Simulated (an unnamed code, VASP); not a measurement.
**Cross-check of HfTc between VASP and the unnamed code**

One calculation is typed for both programs; each brings its own data sets. How far apart do they land? The cell is taken from a series of runs on this material, whose earlier steps may have relaxed, scaled, displaced or heated it; both programs get it as it stands.

Calculated with the unnamed code; plane waves, with VASP 6.6.1 beside it; PBEsol.

**1. Set-up**

It takes space group Pm-3m (No. 221, cubic). The conventional cell has a = 3.259 Å, b = 3.259 Å, c = 3.259 Å, α = 90.00°, β = 90.00°, γ = 90.00°. Nearest to Hf lie 8 Tc at 2.82 Å. Nearest to Tc lie 8 Hf at 2.82 Å. Farther neighbours are not listed.

As a file:

```xyz
2
Lattice="3.2587 0.0000 0.0000 0.0000 3.2587 0.0000 0.0000 0.0000 3.2587" Properties=species:S:1:pos:R:3 pbc="T T T"
Hf    0.0000    0.0000    0.0000
Tc    1.6294    1.6294    1.6294
```

**2. VASP: zone-centre phonons, PBEsol**

Second derivatives magnify differences that forces hide, and they need a tight electronic threshold.

Lines of VASP's logs that name or quote its potential files are left out.

The input, INCAR:

```
SYSTEM = HfTc
PREC = Accurate
ENCUT = 500
EDIFF = 1E-08
NELM = 120
ISMEAR = 1
SIGMA = 0.2
LREAL = .FALSE.
ALGO = Normal
GGA = PS
NBANDS = 17
LASPH = .TRUE.
LORBIT = 11
LWAVE = .FALSE.
LCHARG = .FALSE.
ISIF = 2
IBRION = 8
GGA_COMPAT = .FALSE.
KPAR = 2
```

The input, POSCAR:

```
HfTc
1.0
    3.2587225693      0.0000000000      0.0000000000
    0.0000000000      3.2587225693      0.0000000000
    0.0000000000      0.0000000000      3.2587225693
Hf Tc
1 1
Direct
    0.0000000000      0.0000000000      0.0000000000
    0.5000000000      0.5000000000      0.5000000000
```

The input, KPOINTS:

```
Automatic mesh
0
Gamma
16 16 16
0 0 0
```

The projector-augmented-wave data sets are Hf_pv and Tc_pv (PBE family, release 64).

On the command line:

```
$ mpirun -np 2 vasp_std
```

Numbers of over 12 decimals in the logs are rounded to 6 here.

Output:

```text
[banner, memory and clock lines left out]
running    2 mpi-ranks, on    1 nodes
 distrk:  each k-point on    1 cores,    2 groups
 distr:  one band on    1 cores,    1 groups

 POSCAR found type information on POSCAR HfTc
 POSCAR found :  2 types and       2 ions
|                                                                             |
|               ----> ADVICE to this user running VASP <----                  |
|                                                                             |
|     You enforced a specific xc type in the INCAR file but a different       |
|     [... a line on the potential file left out ...]
|     I HOPE YOU KNOW WHAT YOU ARE DOING!                                     |
|                                                                             |

 LDA part: xc-table for (Slater+PW92), standard interpolation
 POSCAR, INCAR and KPOINTS ok, starting setup
 FFT: planning ... GRIDC
 FFT: planning ... GRID_SOFT
 FFT: planning ... GRID
 WAVECAR not read
 entering main loop
       N       E                     dE             d eps       ncg     rms          rms(c)
DAV:   1     0.177101652303E+03    0.17710E+03   -0.13020E+04  5642   0.127E+03
DAV:   2    -0.196383080356E+02   -0.19674E+03   -0.19410E+03  6784   0.351E+02
DAV:   3    -0.236412096659E+02   -0.40029E+01   -0.39683E+01  6563   0.503E+01
DAV:   4    -0.236707861941E+02   -0.29577E-01   -0.29554E-01  6835   0.475E+00
DAV:   5    -0.236711049650E+02   -0.31877E-03   -0.31875E-03  6707   0.436E-01    0.622E+01
DAV:   6    -0.229850289623E+02    0.68608E+00   -0.36152E+00  6026   0.132E+01    0.291E+01
DAV:   7    -0.232669096529E+02   -0.28188E+00   -0.70570E+00  6482   0.123E+01    0.230E+01
DAV:   8    -0.226670549957E+02    0.59985E+00   -0.35505E+00  6281   0.105E+01    0.310E+00
DAV:   9    -0.226654904282E+02    0.15646E-02   -0.51512E-02  6039   0.176E+00    0.168E+00
DAV:  10    -0.226652096743E+02    0.28075E-03   -0.13801E-03  6914   0.227E-01    0.225E-01
DAV:  11    -0.226652138678E+02   -0.41935E-05   -0.49596E-05  6048   0.510E-02    0.617E-02
DAV:  12    -0.226652124835E+02    0.13843E-05   -0.58432E-06  6242   0.195E-02    0.116E-02
DAV:  13    -0.226652126037E+02   -0.12019E-06   -0.10482E-06  6921   0.665E-03    0.578E-03
DAV:  14    -0.226652124743E+02    0.12939E-06   -0.70053E-08  6140   0.195E-03    0.206E-03
DAV:  15    -0.226652125169E+02   -0.42589E-07   -0.15703E-09  3077   0.310E-04    0.154E-04
DAV:  16    -0.226652125181E+02   -0.11551E-08   -0.14323E-10  3042   0.955E-05
   1 F= -.22665213E+02 E0= -.22666472E+02  d E =0.377751E-02
 Linear response reoptimize wavefunctions to high precision
DAV:   1    -0.226652125179E+02    0.22465E-09   -0.32183E-11  3123   0.422E-05
DAV:   2    -0.226652125179E+02    0.45475E-11   -0.82239E-12  2944   0.190E-05
 Linear response DOF=           2
 Linear response progress:
  Degree of freedom:   1/  2
       N       E                     dE             d eps       ncg     rms          rms(c)
RMM:   1    -0.214760045348E+00   -0.21476E+00    0.44035E+00 15090   0.114E+01
RMM:   2    -0.217700390818E+00   -0.29403E-02   -0.39528E-02 20638   0.113E+00    0.618E-01
RMM:   3    -0.217167929284E+00    0.53246E-03   -0.35194E-03 23216   0.247E-01    0.181E-01
RMM:   4    -0.216870993211E+00    0.29694E-03   -0.42093E-04 28862   0.903E-02    0.185E-01
RMM:   5    -0.216556114696E+00    0.31488E-03   -0.48165E-05 27884   0.419E-02    0.342E-02
RMM:   6    -0.216478025883E+00    0.78089E-04   -0.98302E-06 27319   0.176E-02    0.115E-02
RMM:   7    -0.216450691067E+00    0.27335E-04   -0.69488E-08 27058   0.781E-03    0.803E-03
RMM:   8    -0.216443254624E+00    0.74364E-05    0.48944E-07 28343   0.361E-03    0.349E-03
RMM:   9    -0.216442758611E+00    0.49601E-06   -0.30355E-06 29693   0.132E-03    0.287E-03
RMM:  10    -0.216442805650E+00   -0.47038E-07   -0.48054E-06 29653   0.512E-04    0.132E-03
RMM:  11    -0.216442644450E+00    0.16120E-06   -0.38109E-06 27754   0.326E-04    0.111E-03
RMM:  12    -0.216442538044E+00    0.10641E-06   -0.26547E-06 28945   0.167E-04    0.286E-04
RMM:  13    -0.216442529990E+00    0.80538E-08   -0.16018E-06 30971   0.997E-05    0.291E-05
RMM:  14    -0.216442524951E+00    0.50389E-08   -0.97152E-07 29080   0.702E-05    0.544E-05
RMM:  15    -0.216442523812E+00    0.11399E-08   -0.62999E-07 27419   0.555E-05    0.280E-05
RMM:  16    -0.216442525607E+00   -0.17953E-08   -0.43872E-07 22056   0.484E-05    0.482E-06
RMM:  17    -0.216442525306E+00    0.30138E-09   -0.33215E-07 18582   0.448E-05    0.387E-06
RMM:  18    -0.216442525183E+00    0.12283E-09   -0.26653E-07 17108   0.429E-05    0.115E-06
RMM:  19    -0.216442525823E+00   -0.64036E-09   -0.24306E-07 16103   0.419E-05    0.154E-06
RMM:  20    -0.216442526367E+00   -0.54394E-09   -0.21975E-07 15368   0.414E-05    0.111E-06
RMM:  21    -0.216442526860E+00   -0.49333E-09   -0.20259E-07 14675   0.411E-05    0.177E-07
RMM:  22    -0.216442526848E+00    0.12718E-10   -0.19421E-07 14000   0.409E-05    0.995E-08
 first order change of Fermi-energy  -0.21761E-02
 force on displaced ion       1 direction 1 :  -7.541   0.000  -0.000
 Linear response progress:
  Degree of freedom:   2/  2
       N       E                     dE             d eps       ncg     rms          rms(c)
RMM:   1    -0.888439321112E+00   -0.88844E+00   -0.40986E+00 15093   0.351E+01
RMM:   2    -0.987499830201E+00   -0.99061E-01   -0.15056E-01 19801   0.268E+00    0.322E-01
RMM:   3    -0.986049431493E+00    0.14504E-02   -0.33179E-03 20998   0.426E-01    0.190E-01
RMM:   4    -0.984609997201E+00    0.14394E-02   -0.44811E-04 21322   0.181E-01    0.356E-02
RMM:   5    -0.984557595882E+00    0.52401E-04   -0.50097E-05 23148   0.523E-02    0.276E-02
RMM:   6    -0.984523213082E+00    0.34383E-04   -0.90415E-06 23798   0.216E-02    0.170E-02
RMM:   7    -0.984489943961E+00    0.33269E-04   -0.16764E-06 23572   0.923E-03    0.564E-03
RMM:   8    -0.984488151193E+00    0.17928E-05   -0.54730E-07 23912   0.511E-03    0.340E-03
RMM:   9    -0.984493212322E+00   -0.50611E-05   -0.68729E-08 25531   0.178E-03    0.940E-04
RMM:  10    -0.984494326173E+00   -0.11139E-05   -0.51230E-08 26776   0.728E-04    0.360E-04
RMM:  11    -0.984495064977E+00   -0.73880E-06   -0.10625E-07 25957   0.291E-04    0.472E-05
RMM:  12    -0.984494940112E+00    0.12486E-06   -0.39004E-08 27792   0.152E-04    0.643E-05
RMM:  13    -0.984494985927E+00   -0.45815E-07   -0.28098E-08 24954   0.105E-04    0.127E-05
RMM:  14    -0.984494908503E+00    0.77425E-07   -0.15239E-08 27508   0.726E-05    0.740E-06
RMM:  15    -0.984494891187E+00    0.17316E-07   -0.10987E-08 23826   0.604E-05    0.182E-06
RMM:  16    -0.984494888732E+00    0.24547E-08   -0.74294E-09 19100   0.533E-05    0.357E-06
 first order change of Fermi-energy   0.29022E-02
 force on displaced ion       2 direction 1 :  -7.520   0.000  -0.000
 Linear response finished
```

OUTCAR, selected parts (step 2):

```text
ion  position               nearest neighbor table
   1  0.000  0.000  0.000-   2 2.82   2 2.82   2 2.82   2 2.82   2 2.82   2 2.82   2 2.82   2 2.82

  LATTYP: Found a simple cubic cell.
 ALAT       =     3.2587225693

 Subroutine GETGRP returns: Found 48 space group operations
 (whereof 48 operations were pure point group operations)

The static configuration has the point symmetry O_h .

 Found    165 irreducible k-points:

   k-points           NKPTS =    165   k-points in BZ     NKDIM =    165   number of bands    NBANDS=     17

   dimension x,y,z NGX =    24 NGY =   24 NGZ =   24
   dimension x,y,z NGXF=    48 NGYF=   48 NGZF=   48

   ENCUT  =  500.0 eV  36.75 Ry    6.06 a.u.   5.94  5.94  5.94*2*pi/ulx,y,z

   NELECT =      23.0000    total number of electrons

 k-points in reciprocal lattice and weights: Automatic mesh
   0.00000000  0.00000000  0.00000000       0.000
   0.06250000  0.00000000  0.00000000       0.001
   0.12500000  0.00000000  0.00000000       0.001
   0.18750000  0.00000000  0.00000000       0.001
   0.25000000  0.00000000  0.00000000       0.001
   0.31250000  0.00000000  0.00000000       0.001
   0.37500000  0.00000000  0.00000000       0.001
   0.43750000  0.00000000  0.00000000       0.001
   0.50000000  0.00000000  0.00000000       0.001
[...]
0.50000000  0.50000000  0.43750000       0.001
   0.50000000  0.50000000  0.50000000       0.000

 average (electrostatic) potential at core
       1 -33.2231       2 -71.0189

  Total       -1.4210566     -1.4210566     -1.4210566      0.0000000     -0.0000000      0.0000000
  in kB      -65.7930175    -65.7930175    -65.7930175      0.0000000     -0.0000000      0.0000000
  external PRESSURE =     -65.7930175 kB  Pullay stress =       0.0000000 kB

  energy-cutoff  :      500.00
  volume of cell :       34.61
      direct lattice vectors                 reciprocal lattice vectors
     3.258722569  0.000000000  0.000000000     0.306868713  0.000000000  0.000000000
     0.000000000  3.258722569  0.000000000     0.000000000  0.306868713  0.000000000
     0.000000000  0.000000000  3.258722569     0.000000000  0.000000000  0.306868713

 POSITION                                       TOTAL-FORCE (eV/Angst)
 -----------------------------------------------------------------------------------
      0.00000      0.00000      0.00000         0.000000      0.000000      0.000000
      1.62936      1.62936      1.62936         0.000000      0.000000      0.000000
 -----------------------------------------------------------------------------------
    total drift:                                0.000000      0.000000     -0.000000

 Eigenvectors and eigenvalues of the dynamical matrix
 ----------------------------------------------------

   1 f  =    5.376573 THz    33.782002 2PiTHz  179.343156 cm-1    22.235707 meV
             X         Y         Z           dx          dy          dz
      0.000000  0.000000  0.000000     0.000000    0.597649    0.000000
      1.629361  1.629361  1.629361     0.000000   -0.801758    0.000000

   2 f  =    5.376573 THz    33.782002 2PiTHz  179.343156 cm-1    22.235707 meV
             X         Y         Z           dx          dy          dz
      0.000000  0.000000  0.000000     0.597649   -0.000000    0.000000
      1.629361  1.629361  1.629361    -0.801758    0.000000    0.000000

   3 f  =    5.376573 THz    33.782002 2PiTHz  179.343156 cm-1    22.235707 meV
             X         Y         Z           dx          dy          dz
      0.000000  0.000000  0.000000     0.000000    0.000000   -0.597649
      1.629361  1.629361  1.629361     0.000000    0.000000    0.801758

   4 f/i=    0.003548 THz     0.022290 2PiTHz    0.118332 cm-1     0.014671 meV
             X         Y         Z           dx          dy          dz
      0.000000  0.000000  0.000000     0.801758   -0.000000    0.000000
      1.629361  1.629361  1.629361     0.597649    0.000000    0.000000

   5 f/i=    0.003548 THz     0.022290 2PiTHz    0.118332 cm-1     0.014671 meV
             X         Y         Z           dx          dy          dz
      0.000000  0.000000  0.000000    -0.000000   -0.801758   -0.000000
      1.629361  1.629361  1.629361    -0.000000   -0.597649    0.000000

   6 f/i=    0.003548 THz     0.022290 2PiTHz    0.118332 cm-1     0.014671 meV
             X         Y         Z           dx          dy          dz
      0.000000  0.000000  0.000000    -0.000000   -0.000000    0.801758
      1.629361  1.629361  1.629361    -0.000000    0.000000    0.597649

 ELASTIC MODULI CONTR FROM IONIC RELAXATION (kBar)
 Direction    XX          YY          ZZ          XY          YZ          ZX
 --------------------------------------------------------------------------------
 XX           0.0000      0.0000      0.0000      0.0000      0.0000      0.0000
 YY           0.0000      0.0000      0.0000      0.0000      0.0000      0.0000
 ZZ           0.0000      0.0000      0.0000      0.0000      0.0000      0.0000
 XY           0.0000      0.0000      0.0000      0.0000      0.0000      0.0000
 YZ           0.0000      0.0000      0.0000      0.0000      0.0000      0.0000
 ZX           0.0000      0.0000      0.0000      0.0000      0.0000      0.0000
 --------------------------------------------------------------------------------
```

(Continued in part 2 of 2.)

[Lines on the potential files, build, host, timing and source positions are cut from VASP's logs without a mark.]

[Logs are printed without paths, hosts, clocks, repeated set-up lines and the standing remarks that a program may print on its own settings, such as how far it seeks lower states.]

[Hosts, paths, dates, database ids (printed as entryN), source tags and the programs' standing remarks are cut or masked in the printed files.]

[VASP runs that did not converge can be left out without a line of their own.]
